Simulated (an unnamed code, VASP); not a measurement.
# Cross-check of SnS2 between VASP and the unnamed code

Aim: how closely do two programs agree when they are given the same cell, functional and k mesh? The cell comes out of the VASP series on this material, whose earlier steps may have relaxed, scaled or displaced it; both programs get it as it stands.

Calculated with the unnamed code; plane waves, with VASP 6.6.1 beside it; relaxation of cell and atoms at LDA.

**1. Set-up**

The structure is trigonal, space group P-3m1 (No. 164). The conventional cell has a = 3.631 Å, b = 3.631 Å, c = 5.700 Å, α = 90.00°, β = 90.00°, γ = 120.00°. Sn has 6 S at 2.56 Å nearest. Nearest to S lie 3 Sn at 2.56 Å. Farther neighbours and most contacts between anions are not listed.

**2. The unnamed code: relaxation of cell and atoms, LDA**

The unnamed code runs on its default PAW (the set named soft_2) files.

The relaxed volume is the usual yardstick between codes: its relative difference is about their pressure difference at one cell divided by the bulk modulus.

input.yaml reads:

```yaml
crystal:
  lattice:
    - [3.6306377574, 0.0, 0.0]
    - [-1.8153188787, 3.1442245298, 0.0]
    - [0.0, 0.0, 5.6999477146]
  atoms:
    - { symbol: Sn, position: [0.0, 0.0, 0.0] }
    - { symbol: S, position: [0.6666666667, 0.3333333333, 0.7425911458] }
    - { symbol: S, position: [0.3333333333, 0.6666666667, 0.2574088542] }
hamiltonian:
  xc: lda
  pseudopotentials: { kind: paw }
kpoints:
  mp_grid: { grid: [8, 8, 4] }
scf:
  occupations: { method: gaussian, width: 0.03 }
relax:
  f_tol: 0.01
  max_steps: 60
  cell: { stress_tol: 0.05 }
output:
  forces: true
  stress: true
  write_density: true
  write_potential: true
  elf: true
  volumetric_format: npy
```

The run is started by

```console
$ dft run input.yaml --threads 4 --pin off --max-ram 9216MiB --backend cpu --events-out ev --progress --plain --runs-dir out
```

Numbers of over 12 decimals in the logs are rounded to 6 here.

The program printed:

```text
Engine: dft, aarch64-unknown-linux-gnu
Pseudopotentials: kind: paw
Pseudopotential: Sn, paw, valence charge 14, recommended cutoff 420 eV (normal), Sn.paw
Pseudopotential: S, paw, valence charge 6, recommended cutoff 420 eV (normal), S.paw
Functional definition: SPW92
  exchange = slater_x
  correlation = pw_c
Crystal: 3 atoms, lattice volume = 65.068 Å³
Basis set: ecut = 420 eV, 1243 PW (Γ)
Bands: 17, of which v1, the nominal top of the filled ones, is band 13 counted from 1 (12 counted from 0)
Symmetry: 12 space group operations
Space group: P-3m1 (ITA 164), of the structure as read, at distance tolerance 4.0e-5 Å
k-points: 35 of 256
Non-local potential: Sn, projectors of the file, l = 0: 2, l = 1: 2, l = 2: 2, l = 3: 2
Non-local potential: S, projectors of the file, l = 0: 2, l = 1: 2, l = 2: 2
PAW form: soft (Blöchl's): semilocal exchange-correlation on the pseudo side does not see the compensation charge
PAW frozen core: Sn, regenerated for the run's functional, and the local potential with it (the file was generated under x = pbe(κ = 0.804, μ = 0.219515), c = pbe(β = 0.066725))
PAW frozen core: S, regenerated for the run's functional, and the local potential with it (the file was generated under x = pbe(κ = 0.804, μ = 0.219515), c = pbe(β = 0.066725))
PAW one-centre angular grid: Sn, 590 points (default); XC on 64 Gauss nodes
PAW one-centre angular grid: S, 110 points (default); XC on 64 Gauss nodes
Initial density: superposition of atomic densities (neutral atoms: chi_scale 0, normalization atom), corrected by the library's trained network
Initial wavefunctions: pseudopotential atomic-orbital guess
Functional: x = slater, c = lda
SCF iter   1: F=—  HF=-7619.813512 eV  |F-HF|=—  |Δ(HF+E_count)|=         —  Δρ=7.67e-3  dr2=3.89e-2  ethr=1.77e-3  ⟨swp⟩=6.4  Hψ=3541  notcnv=0
preconditioner: auto → Resta (q_TF=auto, 2.341 Å⁻¹)  ε∞=3.2  [insulator: Δε(μ)=1.085 eV  Ē_g=15.991 eV  σ=0.030 eV  W_gap=1.00  n_scr=22 (ndim 8)  ℏωp=23.5 eV  f_vac=0.014  D(μ)=0.00/eV (n_scr^D=0)  ε∞_Penn≈3.2]
SCF iter   2: F=—  HF=-7619.801669 eV  |F-HF|=—  |Δ(HF+E_count)|=   1.18e-2  Δρ=3.49e-3  dr2=5.26e-3  ethr=1.50e-4  ⟨swp⟩=2.2  Hψ=1034  notcnv=0
SCF iter   3: F=—  HF=-7619.800070 eV  |F-HF|=—  |Δ(HF+E_count)|=   1.60e-3  Δρ=7.07e-4  dr2=2.54e-4  ethr=2.02e-5  ⟨swp⟩=2.0  Hψ=1165  notcnv=0
SCF iter   4: F=—  HF=-7619.800013 eV  |F-HF|=—  |Δ(HF+E_count)|=   5.63e-5  Δρ=1.98e-4  dr2=2.27e-5  ethr=9.78e-7  ⟨swp⟩=2.1  Hψ=888  notcnv=0
SCF iter   5: F=—  HF=-7619.800010 eV  |F-HF|=—  |Δ(HF+E_count)|=   3.03e-6  Δρ=3.81e-5  dr2=1.20e-6  ethr=8.73e-8  ⟨swp⟩=2.5  Hψ=1075  notcnv=0
SCF iter   6: F=-7619.800011 eV  HF=-7619.800011 eV  |F-HF|=3.22e-8  |Δ(HF+E_count)|=   2.60e-7  Δρ=1.02e-5  dr2=7.40e-8  ethr=3.85e-10  ⟨swp⟩=9.3  Hψ=3998  notcnv=0
SCF 1 converged in 6 iterations: F = -7619.800011 eV  dr2 = 7.40e-8
  greatest PAW one-centre occupation: 0.994 electrons in one spin orbital (limit 2), on the Sn atom at site 0 (counted from 0), in its partial waves of l = 2
relax step   1: F+E_penalty+E_count = -7619.80001056 eV  Δ(F+E_penalty+E_count) = +0.000e0 eV  max|allowed force component| = 4.818e-3 eV/Å  Δτ_max = 0.0000 Å  P = +0.073 GPa  Ω = 65.068 Å³  (6 SCF iters, dr2 threshold 1.00e-7 eV, accepted)
[...]
relax step   2: F+E_penalty+E_count = -7619.79997891 eV  Δ(F+E_penalty+E_count) = +3.165e-5 eV  max|allowed force component| = 4.483e-3 eV/Å  Δτ_max = 0.0010 Å  P = -0.033 GPa  Ω = 65.180 Å³  energy of the carried Pulay correction = -3.467e-5 eV  (4 SCF iters, dr2 threshold 2.01e-8 eV, accepted)
[...]
relax step   3: F+E_penalty+E_count = -7619.80001161 eV  Δ(F+E_penalty+E_count) = -3.270e-5 eV  max|allowed force component| = 9.020e-5 eV/Å  Δτ_max = 0.0012 Å  P = -0.002 GPa  Ω = 65.117 Å³  energy of the carried Pulay correction = -1.497e-5 eV  (4 SCF iters, dr2 threshold 7.16e-9 eV, accepted)
[...]
relax step   4: F+E_penalty+E_count = -7619.80002770 eV  Δ(F+E_penalty+E_count) = -1.609e-5 eV  max|allowed force component| = 1.074e-4 eV/Å  Δτ_max = 0.0000 Å  P = -0.002 GPa  Ω = 65.117 Å³  stress off target by 4.22e-3 GPa  SCF on the basis re-selected at this cell (its energy is not comparable with the rows above)  (4 SCF iters)
basis re-selected at this cell: Δ(F+E_penalty+E_count) = -1.609e-5 eV, ΔP = +0.000 GPa vs the last step (what re-selecting the basis moved, of the pressure what is left beyond the Pulay correction that the steps carried, after the strain that the cell walked since its last selection, with what the two solves' SCF thresholds leave and, on support functions, any second-order correction that the steps lacked; it is no m [...]
SCF converged after 4 iterations
Free energy (F): -7619.800028 eV
Harris-Foulkes:  -7619.800028 eV  (|F-HF|=7.28e-12)
Internal energy: -7619.800028 eV  (E = F + TS)
E sigma→0 (E₀):  -7619.800028 eV
Fermi energy:    7.621839 eV
--- Per-component energies (eV) ---
  E_band       = -110.629889
  E_kinetic    = 403.315022
  E_local      = -1498.471821  (includes V_loc(G=0)·N_el)
  E_nonlocal   = 33.369792
  E_hartree    = 799.579702
  E_xc         = -570.060808
  E_vxc        = -272.709831  (∫ρ·V_xc dr)
  E_paw        = -5138.374030  (= ΣΔE_a)
  E_vpaw       = -375.292531  (= ΣTr[D̂ρ^β])
  E_aug_tail   = 0.000002  (compensation charges beyond the density's cutoff)
  E_ewald      = -1649.889180
  E_core_change = 0.731293  (= ΣΔE_core)
  E_smearing   = -0.000000  (= −TS)
  E_closure    = -0.000000  (closes the sum)
  Σ components = -7619.800028   (vs F -7619.800028, Δ=0.00e0)
--- Forces (eV/Å), atoms counted from 1 ---
  atom   1  Sn     0.00000000     0.00000000     0.00000000
  atom   2  S      0.00000000     0.00000000     0.00010743
  atom   3  S      0.00000000    -0.00000000    -0.00010743
  max |Σ_I F_I| component: 1.85e-17 eV/Å
--- Stress (GPa, compression-positive) ---
       -0.000219       0.000000       0.000000
        0.000000      -0.000219      -0.000000
        0.000000      -0.000000      -0.004218
  P = ⅓ Tr σ = -0.0016 GPa (-0.016 kbar)
--- Band table (eV; the first three rows and the last of 35) ---
  k-point 0: bands = [... 9 lower, 6.2099, 6.4636, 6.4636, 7.0536, 8.6207, 10.3093, 12.1976, 12.1976]
  k-point 1: bands = [... 9 lower, 6.1329, 6.1329, 6.5792, 6.5792, 9.4544, 10.3718, 12.0108, 12.0108]
  k-point 2: bands = [... 9 lower, 6.0843, 6.0843, 6.6676, 6.6676, 9.9794, 10.4176, 11.8384, 11.8384]
  k-point 34: bands = [... 9 lower, 2.7449, 3.4727, 6.5328, 6.6403, 9.7481, 11.9881, 12.1711, 13.6060]
--- Relaxed structure (3 steps of the walk, 3 accepted, 1 SCFs on fresh bases) ---
  F+E_penalty+E_count = -7619.80002770 eV   max|allowed force component| = 1.074e-4 eV/Å   (the final SCF, on the basis selected at the relaxed cell)
  cell:  # Å, volume = 65.1166 Å³
    - [3.632296, 0.0, 0.0]
    - [-1.816148, 3.145661, 0.0]
    - [0.0, 0.0, 5.698996]
  atoms:
    - { symbol: Sn, position: [0, 0, 0] }
    - { symbol: S, position: [0.666667, 0.333333, 0.742568] }
    - { symbol: S, position: [0.333333, 0.666667, 0.257432] }
```

Wall time 2.5 s (4 threads of Arm Neoverse V1, shared host); peak memory 0.37 GiB; 8.6 s of CPU time.

**3. VASP: relaxation of cell and atoms, LDA**

The same cell, functional (in two slightly different forms), mesh and smearing now go to VASP, with its own data sets and cutoff.

Lines of VASP's logs that name or quote its potential files are left out.

INCAR reads:

```
SYSTEM = SnS2
PREC = Accurate
ENCUT = 450
EDIFF = 1E-06
NELM = 100
ISMEAR = 0
SIGMA = 0.03
LREAL = .FALSE.
ALGO = Normal
GGA = CA
NBANDS = 19
LORBIT = 11
LWAVE = .FALSE.
LCHARG = .FALSE.
KPAR = 4
IBRION = 2
NSW = 50
ISIF = 3
EDIFFG = -0.006
```

POSCAR reads:

```
SnS2
1.0
    3.6306377574      0.0000000000      0.0000000000
   -1.8153188787      3.1442245298      0.0000000000
    0.0000000000      0.0000000000      5.6999477146
Sn S
1 2
Direct
    0.0000000000      0.0000000000      0.0000000000
    0.6666666667      0.3333333333      0.7425911458
    0.3333333333      0.6666666667      0.2574088542
```

KPOINTS reads:

```
Automatic mesh
0
Gamma
8 8 4
0 0 0
```

Potentials, in the order of the species: Sn_d and S (LDA family, release 64).

The run is started by

```console
$ mpirun -np 4 vasp_std
```

The program printed:

```text
[banner, memory and clock lines left out]
running    4 mpi-ranks, on    1 nodes
 distrk:  each k-point on    1 cores,    4 groups
 distr:  one band on    1 cores,    1 groups

 POSCAR found type information on POSCAR SnS
 POSCAR found :  2 types and       3 ions
 LDA part: xc-table for (Slater(with rela. corr.)+CA(PZ))
 , standard interpolation
 POSCAR, INCAR and KPOINTS ok, starting setup
 FFT: planning ... GRIDC
 FFT: planning ... GRID_SOFT
 FFT: planning ... GRID
 WAVECAR not read
 entering main loop
       N       E                     dE             d eps       ncg     rms          rms(c)
DAV:   1     0.194588365293E+03    0.19459E+03   -0.11673E+04  1388   0.152E+03
DAV:   2     0.557440268598E+01   -0.18901E+03   -0.18216E+03  1483   0.376E+02
DAV:   3    -0.149027832672E+02   -0.20477E+02   -0.19965E+02  1628   0.114E+02
DAV:   4    -0.155724718677E+02   -0.66969E+00   -0.66846E+00  1645   0.220E+01
DAV:   5    -0.155918717772E+02   -0.19400E-01   -0.19398E-01  1881   0.370E+00    0.892E+00
DAV:   6    -0.151219632403E+02    0.46991E+00   -0.93334E-01  2044   0.108E+01    0.625E+00
DAV:   7    -0.150771575508E+02    0.44806E-01   -0.26326E-01  1672   0.328E+00    0.180E+00
DAV:   8    -0.150723967954E+02    0.47608E-02   -0.26033E-02  1820   0.157E+00    0.612E-01
DAV:   9    -0.150719835859E+02    0.41321E-03   -0.20269E-03  1534   0.343E-01    0.154E-01
DAV:  10    -0.150719796232E+02    0.39627E-05   -0.33242E-04  1745   0.124E-01    0.693E-02
DAV:  11    -0.150719803263E+02   -0.70308E-06   -0.23764E-05  1480   0.313E-02    0.130E-02
DAV:  12    -0.150719799334E+02    0.39293E-06   -0.17535E-06   988   0.985E-03
   1 F= -.15071980E+02 E0= -.15071980E+02  d E =-.150720E+02
 curvature:   0.00 expect dE= 0.000E+00 dE for cont linesearch  0.000E+00
 trial: gam= 0.00000 g(F)=  0.307E-06 g(S)=  0.329E-04 ort = 0.000E+00 (trialstep = 0.100E+01)
 search vector abs. value=  0.333E-04
 bond charge predicted
       N       E                     dE             d eps       ncg     rms          rms(c)
DAV:   1    -0.150722215659E+02   -0.24124E-03   -0.58604E-03  1739   0.117E+00    0.999E-02
DAV:   2    -0.150720266339E+02    0.19493E-03   -0.40331E-04  1754   0.314E-01    0.420E-02
DAV:   3    -0.150719736057E+02    0.53028E-04   -0.14925E-04  1766   0.186E-01    0.114E-02
DAV:   4    -0.150719721887E+02    0.14169E-05   -0.10371E-05  1408   0.273E-02    0.559E-03
DAV:   5    -0.150719714702E+02    0.71859E-06   -0.40899E-07   767   0.111E-02
   2 F= -.15071971E+02 E0= -.15071971E+02  d E =0.846321E-05
 trial-energy change:    0.000008  1 .order    0.000006   -0.000033    0.000045
 step:   0.4246(harm=  0.4246)  dis= 0.00004  next Energy=   -15.071987 (dE=-0.706E-05)
 bond charge predicted
       N       E                     dE             d eps       ncg     rms          rms(c)
DAV:   1    -0.150720668166E+02   -0.94628E-04   -0.19438E-03  1718   0.676E-01    0.584E-02
DAV:   2    -0.150720017742E+02    0.65042E-04   -0.13486E-04  1742   0.182E-01    0.246E-02
DAV:   3    -0.150719841147E+02    0.17660E-04   -0.50096E-05  1760   0.108E-01    0.642E-03
DAV:   4    -0.150719836580E+02    0.45666E-06   -0.32971E-06  1059   0.157E-02
   3 F= -.15071984E+02 E0= -.15071984E+02  d E =-.372463E-05
 curvature:  -0.21 expect dE=-0.400E-06 dE for cont linesearch -0.154E-07
 trial: gam= 0.01003 g(F)=  0.368E-06 g(S)=  0.152E-05 ort = 0.155E-05 (trialstep = 0.885E+00)
 search vector abs. value=  0.192E-05
 reached required accuracy - stopping structural energy minimisation
```

From OUTCAR (step 3):

```text
ion  position               nearest neighbor table
   1  0.000  0.000  0.000-   2 2.56   3 2.56   3 2.56   2 2.56   2 2.56   3 2.56
   2  0.667  0.333  0.743-   1 2.56   1 2.56   1 2.56
   3  0.333  0.667  0.257-   1 2.56   1 2.56   1 2.56

  LATTYP: Found a hexagonal cell.
 ALAT       =     3.6306377574
 C/A-ratio  =     1.5699577032

 Subroutine GETGRP returns: Found 12 space group operations
 (whereof 12 operations were pure point group operations)

The static configuration has the point symmetry D_3d.

 Found     35 irreducible k-points:

   k-points           NKPTS =     35   k-points in BZ     NKDIM =     35   number of bands    NBANDS=     19

   dimension x,y,z NGX =    28 NGY =   28 NGZ =   40
   dimension x,y,z NGXF=    56 NGYF=   56 NGZF=   80

   ENCUT  =  450.0 eV  33.07 Ry    5.75 a.u.   6.28  6.28  9.86*2*pi/ulx,y,z

   NELECT =      26.0000    total number of electrons

 k-points in reciprocal lattice and weights: Automatic mesh
   0.00000000  0.00000000  0.00000000       0.004
   0.12500000 -0.00000000  0.00000000       0.023
   0.25000000 -0.00000000  0.00000000       0.023
   0.37500000  0.00000000  0.00000000       0.023
   0.50000000 -0.00000000  0.00000000       0.012
   0.12500000  0.12500000  0.00000000       0.023
   0.25000000  0.12500000  0.00000000       0.047
   0.37500000  0.12500000  0.00000000       0.047
   0.25000000  0.25000000  0.00000000       0.023
[...]
0.25000000  0.25000000  0.50000000       0.023
   0.37500000  0.25000000  0.50000000       0.023

 average (electrostatic) potential at core
       1-101.1314       2 -85.9094       3 -85.9094

 E-fermi :   5.3810

 k-point     1 :       0.0000    0.0000    0.0000
  band No.  band energies     occupation
    ...
      9       4.3823      2.00000
     10       4.3823      2.00000
     11       4.6355      2.00000
     12       4.6355      2.00000
     13       5.2110      2.00000
     14       6.8391      0.00000
     15       8.4955      0.00000
     16      10.3890      0.00000
     17      10.3890      0.00000
     18      14.0869      0.00000
    ...

 k-point     2 :       0.1250   -0.0000    0.0000
  band No.  band energies     occupation
    ...
      9       2.9905      2.00000
     10       3.8067      2.00000
     11       3.9842      2.00000
     12       4.8950      2.00000
     13       5.1931      2.00000
     14       7.7068      0.00000
     15       9.2207      0.00000
     16      10.1101      0.00000
     17      10.6820      0.00000
     18      13.2924      0.00000
    ...

 k-point     3 :       0.2500   -0.0000    0.0000
  band No.  band energies     occupation
    ...
      9       1.4004      2.00000
     10       2.7437      2.00000
     11       3.0838      2.00000
     12       4.9254      2.00000
     13       4.9286      2.00000
     14       7.5923      0.00000
     15       9.5852      0.00000
     16      11.0506      0.00000
     17      11.2168      0.00000
     18      12.0603      0.00000
    ...

  Total        0.0037109      0.0037109     -0.0081716      0.0000000      0.0000000      0.0000000
  in kB        0.0913282      0.0913282     -0.2011088      0.0000000      0.0000000      0.0000000
  external PRESSURE =      -0.0061508 kB  Pullay stress =       0.0000000 kB

  energy-cutoff  :      450.00
  volume of cell :       65.10
      direct lattice vectors                 reciprocal lattice vectors
     3.631395560 -0.000000000 -0.000000000     0.275376225  0.158988538  0.000000000
    -1.815697780  3.144880806  0.000000000     0.000000000  0.317977075  0.000000000
     0.000000000  0.000000000  5.700469293     0.000000000  0.000000000  0.175424153

 POSITION                                       TOTAL-FORCE (eV/Angst)
 -----------------------------------------------------------------------------------
     -1.81570      3.14488      5.70047        -0.000000      0.000000      0.000000
      1.81570      1.04829      4.23308         0.000000     -0.000000      0.001953
     -0.00000      2.09659      1.46739         0.000000      0.000000     -0.001953
 -----------------------------------------------------------------------------------
    total drift:                               -0.000000      0.000000     -0.000000

  FREE ENERGIE OF THE ION-ELECTRON SYSTEM (eV)
  ---------------------------------------------------
  free  energy   TOTEN  =       -15.0719836580 eV

  energy  without entropy=      -15.0719836580  energy(sigma->0) =      -15.07198366

 reached required accuracy - stopping structural energy minimisation

 total charge
# of ion       s       p       d       tot
------------------------------------------
    1        1.041   1.088  10.152  12.281
    2        1.367   2.323   0.000   3.689
    3        1.367   2.323   0.000   3.689
--------------------------------------------------
tot          3.774   5.734  10.152  19.660

[... 3 further parts left out ...]
```

CONTCAR:

```
SnS2
   1.00000000000000
     3.6313955595962999   -0.0000000000000000   -0.0000000000000000
    -1.8156977797981499    3.1448808057530093    0.0000000000000000
     0.0000000000000000    0.0000000000000000    5.7004692934905243
  Sn              S
     1     2
Direct
     0.0000000000000000    1.0000000000000000    1.0000000000000000
     0.6666666667000030    0.3333333332999970    0.7425847304611739
     0.3333333332999970    0.6666666667000030    0.2574152695388261
```

**4. Side by side**

Known differences besides the PAW data sets themselves: the two LDA forms differ slightly; both relaxations stop at a tolerance, which leaves soft axes loose, and VASP keeps its plane-wave basis; the cutoff is 420 eV in the unnamed code and 450 eV in VASP; the unnamed code makes its cores anew for this functional, VASP keeps those of its LDA data sets; the unnamed code adds a Pulay correction to the stress that steers its cell, VASP none. Total energies have different zeros and are not compared.

Both answers:

```
                                         quantity  unnamed  VASP  difference
                                      volume (Å³)   65.12  65.10     +0.02 %
edge a after relaxation, in the typed setting (Å)   3.632  3.631     +0.02 %
edge c after relaxation, in the typed setting (Å)   5.699  5.700     -0.03 %
```

The walks stopped with 0.00 GPa left in the unnamed code and 0.00 GPa in VASP; each walk ends within a tolerance, so the volume difference is uncertain by about these residues over the bulk modulus, most in soft cells.

**5. Outcome**

```yaml
difference_in_edge_c_after_relaxation_in_the_typed_setting_relaxation_of_cell_and_atoms_lda: -0.026 %
```

**Reading.** The difference in edge c after relaxation, in the typed setting is -0.026 % (relaxation of cell and atoms, LDA), within the 1.2 % picked in this series as the mark of a large difference, as far as the stopping tolerances let one tell. Differences of this kind measure data sets and numerical settings, not the functional's error against experiment.

[Lines on the potential files, build, host, timing and source positions are cut from VASP's logs without a mark.]

[Logs are printed without paths, hosts, clocks, repeated set-up lines and the standing remarks that a program may print on its own settings, such as how far it seeks lower states.]

[Hosts, paths, dates, database ids (printed as entryN), source tags and the programs' standing remarks are cut or masked in the printed files.]
